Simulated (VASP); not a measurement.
# YInAu (P-62m) in VASP: single point with r2SCAN

Aim: the single point of YInAu with r2SCAN.

Everything below comes from runs of VASP 6.6.1. Logs are shortened: lines on timing, memory, paths and dates and some standing lists are left out, and cuts for length are marked.

### Step 1. The cell of the first run

It takes space group P-62m (No. 189, hexagonal). The conventional cell has a = 7.828 Å, b = 7.828 Å, c = 4.103 Å, α = 90.00°, β = 90.00°, γ = 120.00°. Y (site symmetry m2m) has 5 Au at 3.14 to 3.17 Å and 6 In at 3.34 to 3.45 Å and 6 Y at 4.10 to 4.12 Å within 4.2 Å. Within 3.8 Å of In (site symmetry m2m) lie 4 Au at 2.88 to 2.95 Å and 6 Y at 3.34 to 3.45 Å and 2 In at 3.50 Å. Within 3.9 Å of Au (site symmetry -6) lie 3 In at 2.95 Å and 6 Y at 3.14 Å. Au (site symmetry -62m) has 6 In at 2.88 Å and 3 Y at 3.17 Å within 3.8 Å.

### Step 2. Single point, r2SCAN

Input file POSCAR:

```
YInAu
1.0
    7.8276482148      0.0000000029      0.0000000000
   -3.9138241099      6.7789422044      0.0000000000
    0.0000000000      0.0000000000      4.1032075600
Y In Au
3 3 3
Direct
    0.5950482583      0.0000000000      0.5000000000
    0.4049517417      0.4049517417      0.5000000000
    0.0000000000      0.5950482583      0.5000000000
    0.2583974038      0.0000000000      0.0000000000
    0.7416025962      0.7416025962      0.0000000000
    0.0000000000      0.2583974038      0.0000000000
    0.3333333333      0.6666666667      0.0000000000
    0.6666666667      0.3333333333      0.0000000000
    0.0000000000      0.0000000000      0.5000000000
```

Input file INCAR.step1:

```
SYSTEM = YInAu
ALGO = Normal
EDIFF = 1E-4
ENCUT = 520
GGA = PE
ISMEAR = -1
LASPH = .TRUE.
LCHARG = .FALSE.
LREAL = .FALSE.
LWAVE = .TRUE.
NBANDS = 62
NELM = 80
PREC = Accurate
SIGMA = 0.1
```

Input file INCAR.step2:

```
SYSTEM = YInAu
ALGO = Normal
EDIFF = 1E-6
ENCUT = 520
ISIF = 2
ISMEAR = -1
ISTART = 1
LASPH = .TRUE.
LCHARG = .FALSE.
LMIXTAU = .TRUE.
LREAL = .FALSE.
LWAVE = .FALSE.
METAGGA = R2SCAN
NBANDS = 62
NELM = 80
PREC = Accurate
SIGMA = 0.1
```

Input file KPOINTS:

```
k-points
0
G
  5 5 8
  0 0 0
```

Potentials or basis: VASP PAW PBE potentials, release 64 (Y_sv, In_d, Au).

Run with:

```console
cat potpaw_PBE.64/Y_sv/POTCAR potpaw_PBE.64/In_d/POTCAR potpaw_PBE.64/Au/POTCAR > POTCAR
cp INCAR.step1 INCAR
mpirun -np 1 vasp_std > vasp.out
cp INCAR.step2 INCAR
mpirun -np 1 vasp_std > vasp.out
```

OUTCAR:

```text
SYSTEM = YInAu
   EDIFF = 1E-6
   ENCUT = 520
   ISIF = 2
   ISMEAR = -1
   ISTART = 1
   LASPH = .TRUE.
   LREAL = .FALSE.
   METAGGA = R2SCAN
   NELM = 80
   PREC = Accurate

 ion  position               nearest neighbor table
   1  0.595  0.000  0.500-   8 3.14   8 3.14   7 3.14   7 3.14   9 3.17   4 3.34   4 3.34   5 3.45
                             5 3.45   6 3.45   6 3.45   2 4.12   3 4.12   2 4.12   3 4.12
   2  0.405  0.405  0.500-   7 3.14   7 3.14   8 3.14   8 3.14   9 3.17   5 3.34   5 3.34   4 3.45
                             4 3.45   6 3.45   6 3.45   1 4.12   1 4.12   3 4.12   3 4.12
   3  0.000  0.595  0.500-   7 3.14   7 3.14   8 3.14   8 3.14   9 3.17   6 3.34   6 3.34   4 3.45
                             4 3.45   5 3.45   5 3.45   1 4.12   1 4.12   2 4.12   2 4.12
   4  0.258  0.000  0.000-   9 2.88   9 2.88   7 2.95   8 2.95   1 3.34   1 3.34   2 3.45   2 3.45
                             3 3.45   3 3.45   6 3.50   5 3.50
   5  0.742  0.742  0.000-   9 2.88   9 2.88   8 2.95   7 2.95   2 3.34   2 3.34   1 3.45   1 3.45
                             3 3.45   3 3.45   6 3.50   4 3.50
   6  0.000  0.258  0.000-   9 2.88   9 2.88   8 2.95   7 2.95   3 3.34   3 3.34   1 3.45   1 3.45
                             2 3.45   2 3.45   5 3.50   4 3.50
   7  0.333  0.667  0.000-   4 2.95   6 2.95   5 2.95   3 3.14   3 3.14   1 3.14   1 3.14   2 3.14
                             2 3.14
   8  0.667  0.333  0.000-   6 2.95   4 2.95   5 2.95   1 3.14   1 3.14   3 3.14   3 3.14   2 3.14
                             2 3.14
   9  0.000  0.000  0.500-   6 2.88   6 2.88   5 2.88   5 2.88   4 2.88   4 2.88   3 3.17   2 3.17
                             1 3.17

  LATTYP: Found a hexagonal cell.
 ALAT       =     7.8276482148
 C/A-ratio  =     0.5241941701

  Lattice vectors:

 A1 = (   7.8276482148,   0.0000000029,   0.0000000000)
 A2 = (  -3.9138241099,   6.7789422044,   0.0000000000)
 A3 = (   0.0000000000,   0.0000000000,   4.1032075600)

Analysis of symmetry for initial positions (statically):
=====================================================================
 Subroutine PRICEL returns:
 Original cell was already a primitive cell.

 Routine SETGRP: Setting up the symmetry group for a
 hexagonal supercell.

 Subroutine GETGRP returns: Found 12 space group operations
 (whereof 12 operations were pure point group operations)
 out of a pool of 24 trial point group operations.

The static configuration has the point symmetry D_3h.

Analysis of symmetry for dynamics (positions and initial velocities):
=====================================================================
 Subroutine PRICEL returns:
 Original cell was already a primitive cell.

 Routine SETGRP: Setting up the symmetry group for a
 hexagonal supercell.

 Subroutine GETGRP returns: Found 12 space group operations
 (whereof 12 operations were pure point group operations)
 out of a pool of 24 trial point group operations.

The dynamic configuration has the point symmetry D_3h.

 Subroutine INISYM returns: Found 12 space group operations
 (whereof 12 operations are pure point group operations),
 and found     1 'primitive' translations

----------------------------------------------------------------------------------------

                                     Primitive cell

  volume of cell :     217.7292

  direct lattice vectors                    reciprocal lattice vectors
     7.827648215  0.000000003  0.000000000     0.127752292  0.073757820  0.000000000
    -3.913824110  6.778942204  0.000000000    -0.000000000  0.147515640  0.000000000
     0.000000000  0.000000000  4.103207560     0.000000000  0.000000000  0.243711776

  length of vectors
     7.827648215  7.827648215  4.103207560     0.147515640  0.147515640  0.243711776

  position of ions in fractional coordinates (direct lattice)
     0.595048258  1.000000000  0.500000000
     0.404951742  0.404951742  0.500000000
     0.000000000  0.595048258  0.500000000
     0.258397404  1.000000000  0.000000000
     0.741602596  0.741602596  0.000000000
     0.000000000  0.258397404  0.000000000
     0.333333333  0.666666667  0.000000000
     0.666666667  0.333333333  0.000000000
     0.000000000  0.000000000  0.500000000

  ion indices of the primitive-cell ions
   primitive index   ion index
                 1           1
                 2           2
                 3           3
                 4           4
                 5           5
                 6           6
                 7           7
                 8           8
                 9           9

----------------------------------------------------------------------------------------

 KPOINTS: k-points

Automatic generation of k-mesh.
 Grid dimensions read from file:
 generate k-points for:    5    5    8

 Generating k-lattice:

  Cartesian coordinates                     Fractional coordinates (reciprocal lattice)
     0.025550458  0.014751564  0.000000000     0.200000000 -0.000000000  0.000000000
    -0.000000000  0.029503128  0.000000000     0.000000000  0.200000000  0.000000000
     0.000000000  0.000000000  0.030463972     0.000000000  0.000000000  0.125000000

  Length of vectors
     0.029503128  0.029503128  0.030463972

  Shift w.r.t. Gamma in fractional coordinates (k-lattice)
     0.000000000  0.000000000  0.000000000

 Subroutine IBZKPT returns following result:
 ===========================================

 Found     25 irreducible k-points:

 Following reciprocal coordinates:
            Coordinates               Weight
  0.000000  0.000000  0.000000      1.000000
  0.200000  0.000000  0.000000      6.000000
  0.400000 -0.000000  0.000000      6.000000
  0.200000  0.200000  0.000000      6.000000
  0.400000  0.200000  0.000000      6.000000
  0.000000  0.000000  0.125000      2.000000
[... 16 lines left out ...]
  0.400000 -0.000000  0.500000      6.000000
  0.200000  0.200000  0.500000      6.000000
   k-points           NKPTS =     25   k-points in BZ     NKDIM =     25   number of bands    NBANDS=     62
   number of dos      NEDOS =    301   number of ions     NIONS =      9
   total plane-waves  NPLWV = 115200
   dimension x,y,z NGX =    60 NGY =   60 NGZ =   32
   dimension x,y,z NGXF=   120 NGYF=  120 NGZF=   64
   ions per type =               3   3   3
   NGX,Y,Z   is equivalent  to a cutoff of  12.74, 12.74, 12.97 a.u.
   NGXF,Y,Z  is equivalent  to a cutoff of  25.49, 25.49, 25.93 a.u.
 SYSTEM =  YInAu
   PREC   = accura    normal or accurate (medium, high low for compatibility)
   ISTART =      1    job   : 0-new  1-cont  2-samecut
   ICHARG =      0    charge: 1-file 2-atom 10-const
   ISPIN  =      1    spin polarized calculation?
   LNONCOLLINEAR =      F non collinear calculations
   LSORBIT =      F    spin-orbit coupling
   LASPH  =      T    aspherical Exc in radial PAW
   ENCUT  =  520.0 eV  38.22 Ry    6.18 a.u.  14.55 14.55  7.63*2*pi/ulx,y,z
   NELM   =     80;   NELMIN=  2; NELMDL=  0     # of ELM steps
   EDIFF  = 0.1E-05   stopping-criterion for ELM
   LREAL  =      F    real-space projection
   EDIFFG = 0.1E-04   stopping-criterion for IOM
   NSW    =      0    number of steps for IOM
   IBRION =     -1    ionic relax: 0-MD 1-quasi-New 2-CG
   NFREE  =      0    steps in history (QN), initial steepest desc. (CG)
   ISIF   =      2    stress and relaxation
   ISYM   =      2    0-nonsym 1-usesym 2-fastsym
   POTIM  = 0.5000    time-step for ionic-motion
   TEBEG  =    0.0;   TEEND  =   0.0 temperature during run
   PSTRESS=    0.0 pullay stress
   NELECT =     105.0000    total number of electrons
   NUPDOWN=      -1.0000    fix difference up-down
   EMIN   =  10.00;   EMAX   =-10.00  energy-range for DOS
   EFERMI =   0.00;   METHOD = LEGACY
   ISMEAR =    -1;   SIGMA  =   0.10  broadening in eV -4-tet -1-fermi 0-gaus
   EFERMI_NEDOS =   21; number of points for ismear=-14 and -15
   IALGO  =     38    algorithm
   IMIX   =      4    mixing-type and parameters
     AMIX     =   0.40;   BMIX     =  1.00
     AMIX_MAG =   1.60;   BMIX_MAG =  1.00
  volume/ion in A,a.u.               =      24.19       163.26
  Fermi-wavevector in a.u.,A,eV,Ry     =   1.283805  2.426039 22.424510  1.648155
  Thomas-Fermi vector in A             =   2.416036
   LORBIT       =      0    0 simple, 1 ext, 2 COOP (PROOUT), +10 PAW based schemes
   METAGGA = R2SCAN    functional components
   LHFCALC =     F    Hartree Fock is set to
   AEXX    =    0.0000 exact exchange contribution
   IVDW    =     0    specifies the selected vdW correction
   LEPSILON=     F    determine dielectric tensor
   LRPA    =     F    only Hartree local field effects (RPA)
 non-spin polarized calculation
  energy-cutoff  :      520.00
  volume of cell :      217.73
 maximum number of plane-waves:      5896
 NGX is ok and might be reduce to    60
   NGX = 29   NGY = 29   NGZ = 15

 number of electron     105.0000002 magnetization

 Free energy of the ion-electron system (eV)
  ---------------------------------------------------
  ext. energy  EPLUGINS =         0.00000000
  ---------------------------------------------------
  free energy    TOTEN  =      -288.17483056 eV

  energy without entropy =     -288.06376590  energy(sigma->0) =     -288.11929823

 E-fermi :   6.4969     XC(G=0): -11.4797

 val. band max:        6.4798915868   @ k =   0.2000   0.2000   0.2500
 cond. band min:       6.5162606960   @ k =   0.2000   0.2000   0.1250
 fundamental gap:      0.0363691092
 Fermi energy:         6.4969299154

 k-point     1 :       0.0000    0.0000    0.0000
  band No.  band energies     occupation
      1     -38.2969      2.00000
      2     -38.2911      2.00000
      3     -38.2911      2.00000
      4     -17.6455      2.00000
      5     -17.6455      2.00000
      6     -17.6169      2.00000
[... 54 lines left out ...]
     61       8.9159      0.00000
     62      10.0026      0.00000

 k-point     2 :       0.2000    0.0000    0.0000
  band No.  band energies     occupation
      1     -38.2964      2.00000
      2     -38.2916      2.00000
      3     -38.2912      2.00000
      4     -17.6471      2.00000
      5     -17.6449      2.00000
      6     -17.6189      2.00000
[... 54 lines left out ...]
     61       9.0564      0.00000
     62      10.0224      0.00000

 k-point     3 :       0.4000   -0.0000    0.0000
  band No.  band energies     occupation
      1     -38.2952      2.00000
      2     -38.2927      2.00000
      3     -38.2912      2.00000
      4     -17.6497      2.00000
      5     -17.6383      2.00000
      6     -17.6259      2.00000
[... 1354 lines left out ...]
     61       9.0972      0.00000
     62       9.2443      0.00000

 k-point    24 :       0.2000    0.2000    0.5000
  band No.  band energies     occupation
      1     -38.2915      2.00000
      2     -38.2887      2.00000
      3     -38.2876      2.00000
      4     -17.6668      2.00000
      5     -17.6550      2.00000
      6     -17.6509      2.00000
[... 54 lines left out ...]
     61       9.1383      0.00000
     62       9.1991      0.00000

 [... further k-points ...]

------------------------ aborting loop because EDIFF is reached ----------------------------------------

  FORCE on cell =-STRESS in cart. coord.  units (eV):
  Direction    XX          YY          ZZ          XY          YZ          ZX
  --------------------------------------------------------------------------------------
  -------------------------------------------------------------------------------------
  Total       -6.6480207     -6.6480207     -6.1334692     -0.0000000     -0.0000000     -0.0000000
  in kB      -48.9199752    -48.9199752    -45.1336081     -0.0000000     -0.0000000     -0.0000000
  external PRESSURE =     -47.6578529 kB  Pullay stress =       0.0000000 kB

 VOLUME and BASIS-vectors are now :
 -----------------------------------------------------------------------------
  energy-cutoff  :      520.00
  volume of cell :      217.73
      direct lattice vectors                 reciprocal lattice vectors
     7.827648215  0.000000003  0.000000000     0.127752292  0.073757820  0.000000000
    -3.913824110  6.778942204  0.000000000    -0.000000000  0.147515640  0.000000000
     0.000000000  0.000000000  4.103207560     0.000000000  0.000000000  0.243711776

 POSITION                                       TOTAL-FORCE (eV/Angst)
 -----------------------------------------------------------------------------------
      4.65783      0.00000      2.05160         0.000369      0.000000      0.000000
      1.58491      2.74514      2.05160        -0.000185     -0.000320      0.000000
     -2.32891      4.03380      2.05160        -0.000185      0.000320      0.000000
      2.02264      0.00000      0.00000         0.007513      0.000000      0.000000
      2.90250      5.02728      0.00000        -0.003757     -0.006507     -0.000000
     -1.01132      1.75166      0.00000        -0.003757      0.006507      0.000000
     -0.00000      4.51929      0.00000         0.000000      0.000000      0.000000
      3.91382      2.25965      0.00000         0.000000      0.000000      0.000000
      0.00000      0.00000      2.05160         0.000000      0.000000      0.000000
 -----------------------------------------------------------------------------------
    total drift:                                0.000031      0.000054      0.000000

  FREE ENERGIE OF THE ION-ELECTRON SYSTEM (eV)
  ---------------------------------------------------
  free  energy   TOTEN  =      -288.1748305620 eV

  energy  without entropy=     -288.0637659041  energy(sigma->0) =     -288.11929823
```

It took 38 min on 1 thread of Intel Xeon 8259CL, shared host; peak memory 0.58 GiB.

What came out:

* Free energy: -288.1748 eV
* Pressure: -4.8 GPa
* Largest force: 0.008 eV/Å
* Band gap on the k mesh: zero (an odd number of electrons rules out a gap without spin polarisation)

Forces in eV/Å, atoms in the order of the input:
```
Y    0.000  0.000  0.000
Y    0.000  0.000  0.000
Y    0.000  0.000  0.000
In   0.008  0.000  0.000
In  -0.004 -0.007  0.000
In  -0.004  0.007  0.000
Au   0.000  0.000  0.000
Au   0.000  0.000  0.000
Au   0.000  0.000  0.000
```

Stress tensor (GPa, compression positive):
```
-4.89  0.00  0.00
 0.00 -4.89  0.00
 0.00  0.00 -4.51
```

Caveat: the cell stands under tension; the PAW data sets were made with another functional, which shifts forces and pressure a little; spin-orbit coupling is left out, which moves the levels of the heavy elements.

The gap in the log of VASP goes by the Fermi energy; the results here count the filled bands.